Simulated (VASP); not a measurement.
# TaTc (Pm-3m) in VASP: notebook

TaTc is run at these levels: r2SCAN; tasks: single point.

All numbers are computed with VASP 6.6.1; they aren't measurements. Logs are shortened: lines on timing, memory, paths and dates and some standing lists are left out, and cuts for length are marked.

## (1) The cell of the first run

Symmetry: Pm-3m, No. 221, cubic system. The conventional cell has a = 3.106 Å, b = 3.106 Å, c = 3.106 Å, α = 90.00°, β = 90.00°, γ = 90.00°. Ta (site symmetry m-3m) has 8 Tc at 2.69 Å and 6 Ta at 3.11 Å within 3.5 Å. Within 3.5 Å of Tc (site symmetry m-3m) lie 8 Ta at 2.69 Å and 6 Tc at 3.11 Å.

## (2) Single point, r2SCAN

POSCAR reads:

```
TaTc
1.0
    3.1061121100      0.0000000000      0.0000000000
    0.0000000000      3.1061121100      0.0000000000
    0.0000000000      0.0000000000      3.1061121100
Ta Tc
1 1
Direct
    0.0000000000      0.0000000000      0.0000000000
    0.5000000000      0.5000000000      0.5000000000
```

INCAR.step1 reads:

```
PREC     = Accurate       # precision mode
ENCUT    = 520            # plane-wave cutoff, eV
ISMEAR   = -1             # smearing method
SIGMA    = 0.1            # smearing width, eV
LREAL    = False          # projectors in reciprocal space
LASPH    = True           # aspherical terms in the spheres
NELM     = 60             # most SCF steps
NBANDS   = 19             # bands
GGA      = PE             # functional
ALGO     = Normal         # electronic algorithm
EDIFF    = 1E-4           # SCF threshold, eV
LWAVE    = True           # write WAVECAR
LCHARG   = False          # write CHGCAR
```

INCAR.step2 reads:

```
PREC     = Accurate       # precision mode
ENCUT    = 520            # plane-wave cutoff, eV
EDIFF    = 1E-6           # SCF threshold, eV
ISMEAR   = -1             # smearing method
SIGMA    = 0.1            # smearing width, eV
LREAL    = False          # projectors in reciprocal space
LASPH    = True           # aspherical terms in the spheres
NELM     = 60             # most SCF steps
ALGO     = Normal         # electronic algorithm
ISIF     = 2              # what is computed and relaxed
LWAVE    = False          # write WAVECAR
LCHARG   = False          # write CHGCAR
METAGGA  = R2SCAN         # meta-GGA
LMIXTAU  = True         
NBANDS   = 19             # bands
ISTART   = 1
```

KPOINTS reads:

```
Automatic mesh
0
Gamma
  11 11 11
```

Potentials or basis: VASP PAW PBE potentials, release 64 (Ta_pv, Tc_pv).

The run is started by

```
$ cat potpaw_PBE.64/Ta_pv/POTCAR potpaw_PBE.64/Tc_pv/POTCAR > POTCAR
$ cp INCAR.step1 INCAR
$ mpirun -np 1 vasp_std > vasp.out
$ cp INCAR.step2 INCAR
$ mpirun -np 1 vasp_std > vasp.out
```

OUTCAR:

```text
PREC = Accurate
   ENCUT = 520
   EDIFF = 1E-6
   ISMEAR = -1
   LREAL = False
   LASPH = True
   NELM = 60
   ISIF = 2
   METAGGA = R2SCAN
   ISTART = 1

 ion  position               nearest neighbor table
   1  0.000  0.000  0.000-   2 2.69   2 2.69   2 2.69   2 2.69   2 2.69   2 2.69   2 2.69   2 2.69

   2  0.500  0.500  0.500-   1 2.69   1 2.69   1 2.69   1 2.69   1 2.69   1 2.69   1 2.69   1 2.69

  LATTYP: Found a simple cubic cell.
 ALAT       =     3.1061121100

  Lattice vectors:

 A1 = (   3.1061121100,   0.0000000000,   0.0000000000)
 A2 = (   0.0000000000,   3.1061121100,   0.0000000000)
 A3 = (   0.0000000000,   0.0000000000,   3.1061121100)

Analysis of symmetry for initial positions (statically):
=====================================================================
 Subroutine PRICEL returns:
 Original cell was already a primitive cell.

 Routine SETGRP: Setting up the symmetry group for a
 simple cubic supercell.

 Subroutine GETGRP returns: Found 48 space group operations
 (whereof 48 operations were pure point group operations)
 out of a pool of 48 trial point group operations.

The static configuration has the point symmetry O_h .

Analysis of symmetry for dynamics (positions and initial velocities):
=====================================================================
 Subroutine PRICEL returns:
 Original cell was already a primitive cell.

 Routine SETGRP: Setting up the symmetry group for a
 simple cubic supercell.

 Subroutine GETGRP returns: Found 48 space group operations
 (whereof 48 operations were pure point group operations)
 out of a pool of 48 trial point group operations.

The dynamic configuration has the point symmetry O_h .

 Subroutine INISYM returns: Found 48 space group operations
 (whereof 48 operations are pure point group operations),
 and found     1 'primitive' translations

----------------------------------------------------------------------------------------

                                     Primitive cell

  volume of cell :      29.9676

  direct lattice vectors                    reciprocal lattice vectors
     3.106112110  0.000000000  0.000000000     0.321945881  0.000000000  0.000000000
     0.000000000  3.106112110  0.000000000     0.000000000  0.321945881  0.000000000
     0.000000000  0.000000000  3.106112110     0.000000000  0.000000000  0.321945881

  length of vectors
     3.106112110  3.106112110  3.106112110     0.321945881  0.321945881  0.321945881

  position of ions in fractional coordinates (direct lattice)
     0.000000000  0.000000000  0.000000000
     0.500000000  0.500000000  0.500000000

  ion indices of the primitive-cell ions
   primitive index   ion index
                 1           1
                 2           2

----------------------------------------------------------------------------------------

 KPOINTS: Automatic mesh

Automatic generation of k-mesh.
 Grid dimensions read from file:
 generate k-points for:   11   11   11

 Generating k-lattice:

  Cartesian coordinates                     Fractional coordinates (reciprocal lattice)
     0.029267807  0.000000000  0.000000000     0.090909091  0.000000000  0.000000000
     0.000000000  0.029267807  0.000000000     0.000000000  0.090909091  0.000000000
     0.000000000  0.000000000  0.029267807     0.000000000  0.000000000  0.090909091

  Length of vectors
     0.029267807  0.029267807  0.029267807

  Shift w.r.t. Gamma in fractional coordinates (k-lattice)
     0.000000000  0.000000000  0.000000000

 Subroutine IBZKPT returns following result:
 ===========================================

 Found     56 irreducible k-points:

 Following reciprocal coordinates:
            Coordinates               Weight
  0.000000  0.000000  0.000000      1.000000
  0.090909  0.000000  0.000000      6.000000
  0.181818  0.000000  0.000000      6.000000
  0.272727  0.000000  0.000000      6.000000
  0.363636  0.000000  0.000000      6.000000
  0.454545  0.000000  0.000000      6.000000
[... 16 lines left out ...]
  0.181818  0.090909  0.090909     24.000000
  0.272727  0.090909  0.090909     24.000000
 [... further k-points ...]
   k-points           NKPTS =     56   k-points in BZ     NKDIM =     56   number of bands    NBANDS=     19
   number of dos      NEDOS =    301   number of ions     NIONS =      2
   total plane-waves  NPLWV =  13824
   dimension x,y,z NGX =    24 NGY =   24 NGZ =   24
   dimension x,y,z NGXF=    48 NGYF=   48 NGZF=   48
   ions per type =               1   1
   NGX,Y,Z   is equivalent  to a cutoff of  12.85, 12.85, 12.85 a.u.
   NGXF,Y,Z  is equivalent  to a cutoff of  25.69, 25.69, 25.69 a.u.
 SYSTEM =  unknown system
   PREC   = accura    normal or accurate (medium, high low for compatibility)
   ISTART =      1    job   : 0-new  1-cont  2-samecut
   ICHARG =      0    charge: 1-file 2-atom 10-const
   ISPIN  =      1    spin polarized calculation?
   LNONCOLLINEAR =      F non collinear calculations
   LSORBIT =      F    spin-orbit coupling
   LASPH  =      T    aspherical Exc in radial PAW
   ENCUT  =  520.0 eV  38.22 Ry    6.18 a.u.   5.78  5.78  5.78*2*pi/ulx,y,z
   NELM   =     60;   NELMIN=  2; NELMDL=  0     # of ELM steps
   EDIFF  = 0.1E-05   stopping-criterion for ELM
   LREAL  =      F    real-space projection
   EDIFFG = 0.1E-04   stopping-criterion for IOM
   NSW    =      0    number of steps for IOM
   IBRION =     -1    ionic relax: 0-MD 1-quasi-New 2-CG
   NFREE  =      0    steps in history (QN), initial steepest desc. (CG)
   ISIF   =      2    stress and relaxation
   ISYM   =      2    0-nonsym 1-usesym 2-fastsym
   POTIM  = 0.5000    time-step for ionic-motion
   TEBEG  =    0.0;   TEEND  =   0.0 temperature during run
   PSTRESS=    0.0 pullay stress
   NELECT =      24.0000    total number of electrons
   NUPDOWN=      -1.0000    fix difference up-down
   EMIN   =  10.00;   EMAX   =-10.00  energy-range for DOS
   EFERMI =   0.00;   METHOD = LEGACY
   ISMEAR =    -1;   SIGMA  =   0.10  broadening in eV -4-tet -1-fermi 0-gaus
   EFERMI_NEDOS =   21; number of points for ismear=-14 and -15
   IALGO  =     38    algorithm
   IMIX   =      4    mixing-type and parameters
     AMIX     =   0.40;   BMIX     =  1.00
     AMIX_MAG =   1.60;   BMIX_MAG =  1.00
  volume/ion in A,a.u.               =      14.98       101.12
  Fermi-wavevector in a.u.,A,eV,Ry     =   1.520296  2.872943 31.447140  2.311300
  Thomas-Fermi vector in A             =   2.629166
   LORBIT       =      0    0 simple, 1 ext, 2 COOP (PROOUT), +10 PAW based schemes
   METAGGA = R2SCAN    functional components
   LHFCALC =     F    Hartree Fock is set to
   AEXX    =    0.0000 exact exchange contribution
   IVDW    =     0    specifies the selected vdW correction
   LEPSILON=     F    determine dielectric tensor
   LRPA    =     F    only Hartree local field effects (RPA)
 non-spin polarized calculation
  energy-cutoff  :      520.00
  volume of cell :       29.97
 maximum number of plane-waves:       819
 NGX is ok and might be reduce to    24
   NGX = 11   NGY = 11   NGZ = 11

 number of electron      23.9999999 magnetization

 Free energy of the ion-electron system (eV)
  ---------------------------------------------------
  ext. energy  EPLUGINS =         0.00000000
  ---------------------------------------------------
  free energy    TOTEN  =       -75.57819093 eV

  energy without entropy =      -75.56457762  energy(sigma->0) =      -75.57138427

 E-fermi :  10.0569     XC(G=0): -14.8575

 val. band max:        9.9607889150   @ k =   0.4545   0.0000   0.0000
 cond. band min:      10.0854991230   @ k =   0.4545   0.3636   0.0000
 fundamental gap:      0.1247102080
 Fermi energy:        10.0569016135

 k-point     1 :       0.0000    0.0000    0.0000
  band No.  band energies     occupation
      1     -30.0129      2.00000
      2     -30.0129      2.00000
      3     -30.0129      2.00000
      4     -25.3827      2.00000
      5     -25.3827      2.00000
      6     -25.3827      2.00000
[... 11 lines left out ...]
     18      19.7551      0.00000
     19      19.7551      0.00000

 k-point     2 :       0.0909    0.0000    0.0000
  band No.  band energies     occupation
      1     -30.0272      2.00000
      2     -30.0072      2.00000
      3     -30.0072      2.00000
      4     -25.4237      2.00000
      5     -25.3867      2.00000
      6     -25.3867      2.00000
[... 11 lines left out ...]
     18      19.1792      0.00000
     19      20.7426      0.00000

 k-point     3 :       0.1818    0.0000    0.0000
  band No.  band energies     occupation
      1     -30.0656      2.00000
      2     -29.9922      2.00000
      3     -29.9922      2.00000
      4     -25.5325      2.00000
      5     -25.3974      2.00000
      6     -25.3974      2.00000
[... 11 lines left out ...]
     18      17.8787      0.00000
     19      21.0970      0.00000

 k-point     4 :       0.2727    0.0000    0.0000
  band No.  band energies     occupation
      1     -30.1151      2.00000
      2     -29.9723      2.00000
      3     -29.9723      2.00000
      4     -25.6727      2.00000
      5     -25.4117      2.00000
      6     -25.4117      2.00000
[... 11 lines left out ...]
     18      16.5599      0.00000
     19      21.0972      0.00000

 k-point     5 :       0.3636    0.0000    0.0000
  band No.  band energies     occupation
      1     -30.1600      2.00000
      2     -29.9539      2.00000
      3     -29.9539      2.00000
      4     -25.7992      2.00000
      5     -25.4249      2.00000
      6     -25.4249      2.00000
[... 11 lines left out ...]
     18      15.8403      0.00000
     19      21.0972      0.00000
[... 334 lines left out ...]
      2     -30.2696      2.00000
      3     -29.9168      2.00000
      4     -25.6646      2.00000
      5     -25.6547      2.00000
      6     -25.3901      2.00000
[... 11 lines left out ...]
     18      16.3109      0.00000
     19      21.0733      0.00000

 k-point    22 :       0.0909    0.0909    0.0909
  band No.  band energies     occupation
      1     -30.0278      2.00000
      2     -30.0278      2.00000
      3     -29.9988      2.00000
      4     -25.4610      2.00000
      5     -25.4112      2.00000
      6     -25.4112      2.00000
[... 11 lines left out ...]
     18      20.6492      0.00000
     19      20.6492      0.00000

 k-point    23 :       0.1818    0.0909    0.0909
  band No.  band energies     occupation
      1     -30.0692      2.00000
      2     -30.0119      2.00000
      3     -29.9930      2.00000
      4     -25.5431      2.00000
      5     -25.4271      2.00000
      6     -25.4232      2.00000
[... 11 lines left out ...]
     18      19.3378      0.00000
     19      21.0949      0.00000

 k-point    24 :       0.2727    0.0909    0.0909
  band No.  band energies     occupation
      1     -30.1223      2.00000
      2     -29.9908      2.00000
      3     -29.9859      2.00000
      4     -25.6641      2.00000
      5     -25.4390      2.00000
      6     -25.4321      2.00000
[... 11 lines left out ...]
     18      17.8116      0.00000
     19      21.0964      0.00000

 [... further k-points ...]

------------------------ aborting loop because EDIFF is reached ----------------------------------------

  FORCE on cell =-STRESS in cart. coord.  units (eV):
  Direction    XX          YY          ZZ          XY          YZ          ZX
  --------------------------------------------------------------------------------------
  -------------------------------------------------------------------------------------
  Total        3.8035239      3.8035239      3.8035239      0.0000000      0.0000000     -0.0000000
  in kB      203.3505496    203.3505496    203.3505496      0.0000000      0.0000000     -0.0000000
  external PRESSURE =     203.3505496 kB  Pullay stress =       0.0000000 kB

 VOLUME and BASIS-vectors are now :
 -----------------------------------------------------------------------------
  energy-cutoff  :      520.00
  volume of cell :       29.97
      direct lattice vectors                 reciprocal lattice vectors
     3.106112110  0.000000000  0.000000000     0.321945881  0.000000000  0.000000000
     0.000000000  3.106112110  0.000000000     0.000000000  0.321945881  0.000000000
     0.000000000  0.000000000  3.106112110     0.000000000  0.000000000  0.321945881

 POSITION                                       TOTAL-FORCE (eV/Angst)
 -----------------------------------------------------------------------------------
      0.00000      0.00000      0.00000         0.000000      0.000000      0.000000
      1.55306      1.55306      1.55306         0.000000      0.000000      0.000000
 -----------------------------------------------------------------------------------
    total drift:                                0.000000     -0.000000     -0.000000

  FREE ENERGIE OF THE ION-ELECTRON SYSTEM (eV)
  ---------------------------------------------------
  free  energy   TOTEN  =       -75.5781909253 eV

  energy  without entropy=      -75.5645776238  energy(sigma->0) =      -75.57138427
```

Run time: 69 s. Hardware: 1 thread of AMD EPYC 9R45 (Zen 5), shared host; peak memory 0.14 GiB.

What came out:

```
Free energy            : -75.5782 eV
Pressure               : 20.3 GPa
Band gap on the k mesh : zero (bands 12 and 13 overlap by 1.72 eV)
```

Caveat: the cell stands under pressure; the PAW data sets were made with another functional, which shifts forces and pressure a little; spin-orbit coupling is left out, which moves the levels of the heavy elements.

(Continued in part 2 of 2.)

The gap in the log of VASP goes by the Fermi energy; the results here count the filled bands.